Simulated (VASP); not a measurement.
Data:

```xyz
1
Lattice="0.0000 2.5194 2.5194 2.5194 0.0000 2.5194 2.5194 2.5194 0.0000" Properties=species:S:1:pos:R:3 pbc="T T T"
Pb     0.0000     0.0000     0.0000
```

Method: PBE GGA, VASP's PBE PAW potentials (set 64) (plane waves; VASP). Settings: 520 eV cut-off, 13×13×13 Γ-centred mesh, first-order Methfessel-Paxton smearing of 0.10 eV, potentials Pb_d.

### Question
Give the energy at these volumes per atom, relative to the lowest: 29.86, 30.81, 31.76, 32.72, 33.67 Å³.

### Answer
19.4, 5.3, 0.0, 1.7, 9.0 meV/atom. A third-order Birch-Murnaghan fit gives B0 = 37.5 GPa and B0′ = 6.5.

Measured: bulk modulus 47.0 GPa at 0 K (computed value off by -20.2 %), as given by H. Levämäki et al., Physical Review B (2014), arXiv:1402.3671 [corrected for temperature and zero-point phonon effects]; a 4.902 Å at 0 K (computed value off by +2.8 %), as given by Gábor I. Csonka et al., Physical Review B (2009), arXiv:0903.4037 [low-temperature or extrapolated to 0 K; zero-point anharmonic expansion removed].

The compound is Pb in the fcc structure. It was relaxed first, which changed the volume by +5 %.
